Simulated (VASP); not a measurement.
# ZnAg in VASP: notebook

The runs below take ZnAg through electric field gradients, with r2SCAN.

All numbers are computed with VASP 6.6.1; they aren't measurements. Logs are shortened: lines on timing, memory, paths and dates and some standing lists are left out, and cuts for length are marked.

### Step 1. The cell of the first run

The structure is trigonal, space group R-3m (No. 166). Conventional cell: a = 4.466 Å, b = 4.466 Å, c = 5.388 Å, α = 90.00°, β = 90.00°, γ = 120.00°. Within 3.6 Å of Zn (site symmetry -3m) lie 8 Ag at 2.69 to 2.73 Å and 6 Zn at 3.14 Å. Ag (site symmetry -3m) has 8 Zn at 2.69 to 2.73 Å and 6 Ag at 3.14 Å within 3.6 Å.

### Step 2. Electric field gradients, r2SCAN (equal xy, yz and zx shear strains of -1 %)

File POSCAR:

```
ZnAg
1.0
    3.1423359700     -0.0157116798     -0.0157116798
   -0.0157116798      3.1423359700     -0.0157116798
   -0.0157116798     -0.0157116798      3.1423359700
Zn Ag
1 1
Direct
    0.5000000000      0.5000000000      0.5000000000
    0.0000000000      0.0000000000      0.0000000000
```

File INCAR.step1:

```
SYSTEM = ZnAg
ALGO = Normal
EDIFF = 1E-4
ENCUT = 520
GGA = PE
ISMEAR = -1
LASPH = .TRUE.
LCHARG = .FALSE.
LREAL = .FALSE.
LWAVE = .TRUE.
NBANDS = 18
NELM = 100
PREC = Accurate
SIGMA = 0.05
```

File INCAR.step2:

```
SYSTEM = ZnAg
ALGO = Normal
EDIFF = 1E-8
ENCUT = 520
ISIF = 2
ISMEAR = -1
ISTART = 1
LASPH = .TRUE.
LCHARG = .FALSE.
LEFG = .TRUE.
LMIXTAU = .TRUE.
LREAL = .FALSE.
LWAVE = .FALSE.
METAGGA = R2SCAN
NBANDS = 18
NELM = 100
PREC = Accurate
SIGMA = 0.05
```

File KPOINTS:

```
k-points
0
G
  12 12 12
  0 0 0
```

Potentials or basis: VASP PAW PBE potentials, release 64 (Zn, Ag).

Started as:

```sh
$ cat potpaw_PBE.64/Zn/POTCAR potpaw_PBE.64/Ag/POTCAR > POTCAR
$ cp INCAR.step1 INCAR
$ mpirun -np 1 vasp_std > vasp.out
$ cp INCAR.step2 INCAR
$ mpirun -np 1 vasp_std > vasp.out
```

OUTCAR:

```text
SYSTEM = ZnAg
   EDIFF = 1E-8
   ENCUT = 520
   ISIF = 2
   ISMEAR = -1
   ISTART = 1
   LASPH = .TRUE.
   LREAL = .FALSE.
   METAGGA = R2SCAN
   NELM = 100
   PREC = Accurate

 ion  position               nearest neighbor table
   1  0.500  0.500  0.500-   2 2.69   2 2.69   2 2.73   2 2.73   2 2.73   2 2.73   2 2.73   2 2.73

   2  0.000  0.000  0.000-   1 2.69   1 2.69   1 2.73   1 2.73   1 2.73   1 2.73   1 2.73   1 2.73

  LATTYP: Found a trigonal (rhomboedric) cell.
 ALAT       =     3.1424145274
 COS(alpha) =    -0.0099745012

  Lattice vectors:

 A1 = (   3.1423359700,  -0.0157116798,  -0.0157116798)
 A2 = (  -0.0157116798,   3.1423359700,  -0.0157116798)
 A3 = (  -0.0157116798,  -0.0157116798,   3.1423359700)

Analysis of symmetry for initial positions (statically):
=====================================================================
 Subroutine PRICEL returns:
 Original cell was already a primitive cell.

 Routine SETGRP: Setting up the symmetry group for a
 trigonal (rhombohedral) supercell.

 Subroutine GETGRP returns: Found 12 space group operations
 (whereof 12 operations were pure point group operations)
 out of a pool of 12 trial point group operations.

The static configuration has the point symmetry D_3d.

Analysis of symmetry for dynamics (positions and initial velocities):
=====================================================================
 Subroutine PRICEL returns:
 Original cell was already a primitive cell.

 Routine SETGRP: Setting up the symmetry group for a
 trigonal (rhombohedral) supercell.

 Subroutine GETGRP returns: Found 12 space group operations
 (whereof 12 operations were pure point group operations)
 out of a pool of 12 trial point group operations.

The dynamic configuration has the point symmetry D_3d.

 Subroutine INISYM returns: Found 12 space group operations
 (whereof 12 operations are pure point group operations),
 and found     1 'primitive' translations

----------------------------------------------------------------------------------------

                                     Primitive cell

  volume of cell :      31.0260

  direct lattice vectors                    reciprocal lattice vectors
     3.142335970 -0.015711680 -0.015711680     0.318250583  0.001599249  0.001599249
    -0.015711680  3.142335970 -0.015711680     0.001599249  0.318250583  0.001599249
    -0.015711680 -0.015711680  3.142335970     0.001599249  0.001599249  0.318250583

  length of vectors
     3.142414527  3.142414527  3.142414527     0.318258619  0.318258619  0.318258619

  position of ions in fractional coordinates (direct lattice)
     0.500000000  0.500000000  0.500000000
     0.000000000  0.000000000  0.000000000

  ion indices of the primitive-cell ions
   primitive index   ion index
                 1           1
                 2           2

----------------------------------------------------------------------------------------

 KPOINTS: k-points

Automatic generation of k-mesh.
 Grid dimensions read from file:
 generate k-points for:   12   12   12

 Generating k-lattice:

  Cartesian coordinates                     Fractional coordinates (reciprocal lattice)
     0.026520882  0.000133271  0.000133271     0.083333333  0.000000000  0.000000000
     0.000133271  0.026520882  0.000133271     0.000000000  0.083333333  0.000000000
     0.000133271  0.000133271  0.026520882     0.000000000  0.000000000  0.083333333

  Length of vectors
     0.026521552  0.026521552  0.026521552

  Shift w.r.t. Gamma in fractional coordinates (k-lattice)
     0.000000000  0.000000000  0.000000000

 Subroutine IBZKPT returns following result:
 ===========================================

 Found    189 irreducible k-points:

 Following reciprocal coordinates:
            Coordinates               Weight
  0.000000  0.000000  0.000000      1.000000
  0.083333 -0.000000  0.000000      6.000000
  0.166667 -0.000000 -0.000000      6.000000
  0.250000  0.000000  0.000000      6.000000
  0.333333  0.000000  0.000000      6.000000
  0.416667 -0.000000  0.000000      6.000000
[... 16 lines left out ...]
  0.500000  0.166667  0.000000     12.000000
 -0.416667  0.166667  0.000000     12.000000
 [... further k-points ...]
   k-points           NKPTS =    189   k-points in BZ     NKDIM =    189   number of bands    NBANDS=     18
   number of dos      NEDOS =    301   number of ions     NIONS =      2
   total plane-waves  NPLWV =  13824
   dimension x,y,z NGX =    24 NGY =   24 NGZ =   24
   dimension x,y,z NGXF=    48 NGYF=   48 NGZF=   48
   ions per type =               1   1
   NGX,Y,Z   is equivalent  to a cutoff of  12.70, 12.70, 12.70 a.u.
   NGXF,Y,Z  is equivalent  to a cutoff of  25.39, 25.39, 25.39 a.u.
 SYSTEM =  ZnAg
   PREC   = accura    normal or accurate (medium, high low for compatibility)
   ISTART =      1    job   : 0-new  1-cont  2-samecut
   ICHARG =      0    charge: 1-file 2-atom 10-const
   ISPIN  =      1    spin polarized calculation?
   LNONCOLLINEAR =      F non collinear calculations
   LSORBIT =      F    spin-orbit coupling
   LASPH  =      T    aspherical Exc in radial PAW
   ENCUT  =  520.0 eV  38.22 Ry    6.18 a.u.   5.84  5.84  5.84*2*pi/ulx,y,z
   NELM   =    100;   NELMIN=  2; NELMDL=  0     # of ELM steps
   EDIFF  = 0.1E-07   stopping-criterion for ELM
   LREAL  =      F    real-space projection
   EDIFFG = 0.1E-06   stopping-criterion for IOM
   NSW    =      0    number of steps for IOM
   IBRION =     -1    ionic relax: 0-MD 1-quasi-New 2-CG
   NFREE  =      0    steps in history (QN), initial steepest desc. (CG)
   ISIF   =      2    stress and relaxation
   ISYM   =      2    0-nonsym 1-usesym 2-fastsym
   POTIM  = 0.5000    time-step for ionic-motion
   TEBEG  =    0.0;   TEEND  =   0.0 temperature during run
   PSTRESS=    0.0 pullay stress
   NELECT =      23.0000    total number of electrons
   NUPDOWN=      -1.0000    fix difference up-down
   EMIN   =  10.00;   EMAX   =-10.00  energy-range for DOS
   EFERMI =   0.00;   METHOD = LEGACY
   ISMEAR =    -1;   SIGMA  =   0.05  broadening in eV -4-tet -1-fermi 0-gaus
   EFERMI_NEDOS =   21; number of points for ismear=-14 and -15
   IALGO  =     38    algorithm
   IMIX   =      4    mixing-type and parameters
     AMIX     =   0.40;   BMIX     =  1.00
     AMIX_MAG =   1.60;   BMIX_MAG =  1.00
  volume/ion in A,a.u.               =      15.51       104.69
  Fermi-wavevector in a.u.,A,eV,Ry     =   1.481639  2.799892 29.868244  2.195254
  Thomas-Fermi vector in A             =   2.595524
   LORBIT       =      0    0 simple, 1 ext, 2 COOP (PROOUT), +10 PAW based schemes
   METAGGA = R2SCAN    functional components
   LHFCALC =     F    Hartree Fock is set to
   AEXX    =    0.0000 exact exchange contribution
   IVDW    =     0    specifies the selected vdW correction
   LEPSILON=     F    determine dielectric tensor
   LRPA    =     F    only Hartree local field effects (RPA)
 non-spin polarized calculation
  energy-cutoff  :      520.00
  volume of cell :       31.03
 maximum number of plane-waves:       862
   NGX = 11   NGY = 11   NGZ = 11

 number of electron      23.0000001 magnetization

 Free energy of the ion-electron system (eV)
  ---------------------------------------------------
  ext. energy  EPLUGINS =         0.00000000
  ---------------------------------------------------
  free energy    TOTEN  =       -30.31928287 eV

  energy without entropy =      -30.31605067  energy(sigma->0) =      -30.31766677

 E-fermi :   6.3899     XC(G=0): -13.1551

 val. band max:        6.3469254373   @ k =  -0.3333   0.5000   0.3333
 cond. band min:       6.4247733160   @ k =   0.5000   0.4167   0.2500
 fundamental gap:      0.0778478786
 Fermi energy:         6.3899162575

 k-point     1 :       0.0000    0.0000    0.0000
  band No.  band energies     occupation
      1      -3.5070      2.00000
      2      -1.9352      2.00000
      3      -1.9352      2.00000
      4      -1.3206      2.00000
      5      -1.2796      2.00000
      6      -1.2796      2.00000
[... 10 lines left out ...]
     17      17.8246      0.00000
     18      26.3930      0.00000
[... 463 lines left out ...]
 k-point    24 :      -0.4167    0.1667    0.0000
  band No.  band energies     occupation
      1      -1.6938      2.00000
      2      -1.5769      2.00000
      3      -1.4250      2.00000
      4      -1.3979      2.00000
      5      -1.2619      2.00000
      6      -0.3464      2.00000
[... 10 lines left out ...]
     17      20.2262      0.00000
     18      21.6959      0.00000

 [... further k-points ...]

------------------------ aborting loop because EDIFF is reached ----------------------------------------

  FORCE on cell =-STRESS in cart. coord.  units (eV):
  Direction    XX          YY          ZZ          XY          YZ          ZX
  --------------------------------------------------------------------------------------
  -------------------------------------------------------------------------------------
  Total        0.0442606      0.0442606      0.0442606      0.1197922      0.1197922      0.1197922
  in kB        2.2856126      2.2856126      2.2856126      6.1860589      6.1860589      6.1860589
  external PRESSURE =       2.2856126 kB  Pullay stress =       0.0000000 kB

 VOLUME and BASIS-vectors are now :
 -----------------------------------------------------------------------------
  energy-cutoff  :      520.00
  volume of cell :       31.03
      direct lattice vectors                 reciprocal lattice vectors
     3.142335970 -0.015711680 -0.015711680     0.318250583  0.001599249  0.001599249
    -0.015711680  3.142335970 -0.015711680     0.001599249  0.318250583  0.001599249
    -0.015711680 -0.015711680  3.142335970     0.001599249  0.001599249  0.318250583

 POSITION                                       TOTAL-FORCE (eV/Angst)
 -----------------------------------------------------------------------------------
      1.55546      1.55546      1.55546         0.000000     -0.000000      0.000000
      0.00000      0.00000      0.00000        -0.000000      0.000000     -0.000000
 -----------------------------------------------------------------------------------
    total drift:                                0.000000      0.000000     -0.000000

  FREE ENERGIE OF THE ION-ELECTRON SYSTEM (eV)
  ---------------------------------------------------
  free  energy   TOTEN  =       -30.3192828748 eV

  energy  without entropy=      -30.3160506668  energy(sigma->0) =      -30.31766677

 Electric field gradients (V/A^2)
---------------------------------------------------------------------
 ion       V_xx      V_yy      V_zz      V_xy      V_xz      V_yz
---------------------------------------------------------------------
   1       0.000     0.000     0.000    -1.732    -1.732    -1.732
   2       0.000    -0.000     0.000    -1.641    -1.641    -1.641
---------------------------------------------------------------------

 Electric field gradients after diagonalization (V/A^2)
 (convention: |V_zz| > |V_xx| > |V_yy|)
----------------------------------------------------------------------
 ion       V_xx      V_yy      V_zz     asymmetry (V_yy - V_xx)/ V_zz
----------------------------------------------------------------------
   1       1.732     1.732    -3.464       0.000
   2       1.641     1.641    -3.282       0.000
----------------------------------------------------------------------

           NMR quadrupolar parameters

 Cq : quadrupolar parameter    Cq=e*Q*V_zz/h
 eta: asymmetry parameters     (V_yy - V_xx)/ V_zz
 Q  : nuclear electric quadrupole moment in mb (millibarn)
----------------------------------------------------------------------
 ion       Cq(MHz)       eta       Q (mb)
----------------------------------------------------------------------
   1      -0.008       0.000       1.000
   2      -0.008       0.000       1.000
----------------------------------------------------------------------
```

It took 3.2 min on 1 thread of Intel Xeon Platinum 8375C at 2.90GHz (Ice Lake), shared host; peak memory 0.23 GiB.

What came out:

```yaml
Free_energy: -30.3193 eV
Pressure: 0.2 GPa
Band_gap_on_the_k_mesh: zero (an odd number of electrons rules out a gap without spin polarisation)
Largest_electric_field_gradient_by_atom: Zn -3.5; Ag -3.3 V/Å²
```

Levels at points of the mesh, in eV from the Fermi level:
```csv
k point,band 8,band 9,band 10,band 11,band 12,band 13,band 14,band 15
"(0.00, 0.00, 0.00)",-5.79,-4.60,-4.60,-4.59,5.68,5.76,5.76,11.23
"(0.50, 0.00, 0.00)",-5.45,-5.42,-5.38,-4.73,-2.75,11.15,11.17,11.25
"(0.50, 0.50, 0.00)",-4.81,-4.79,-4.23,-1.77,-1.65,1.61,2.46,11.55
"(0.50, 0.50, 0.50)",-6.59,-4.20,-4.20,2.11,4.27,4.27,4.50,4.86
```

Electric field gradients, principal values (V/Å²):
| atom | least | middle | greatest (by size) |
| --- | --- | --- | --- |
| 1 Zn | 1.732 | 1.732 | -3.464 |
| 2 Ag | 1.641 | 1.641 | -3.282 |

Caveat: the cell differs from its parent crystal (equal xy, yz and zx shear strains of -1 %); without QUAD_EFG the Cq values of the log hold for a quadrupole moment of 1 mb, not for the nuclei; the PAW data sets were made with another functional, which shifts forces and pressure a little.

(Continued in part 2 of 2.)
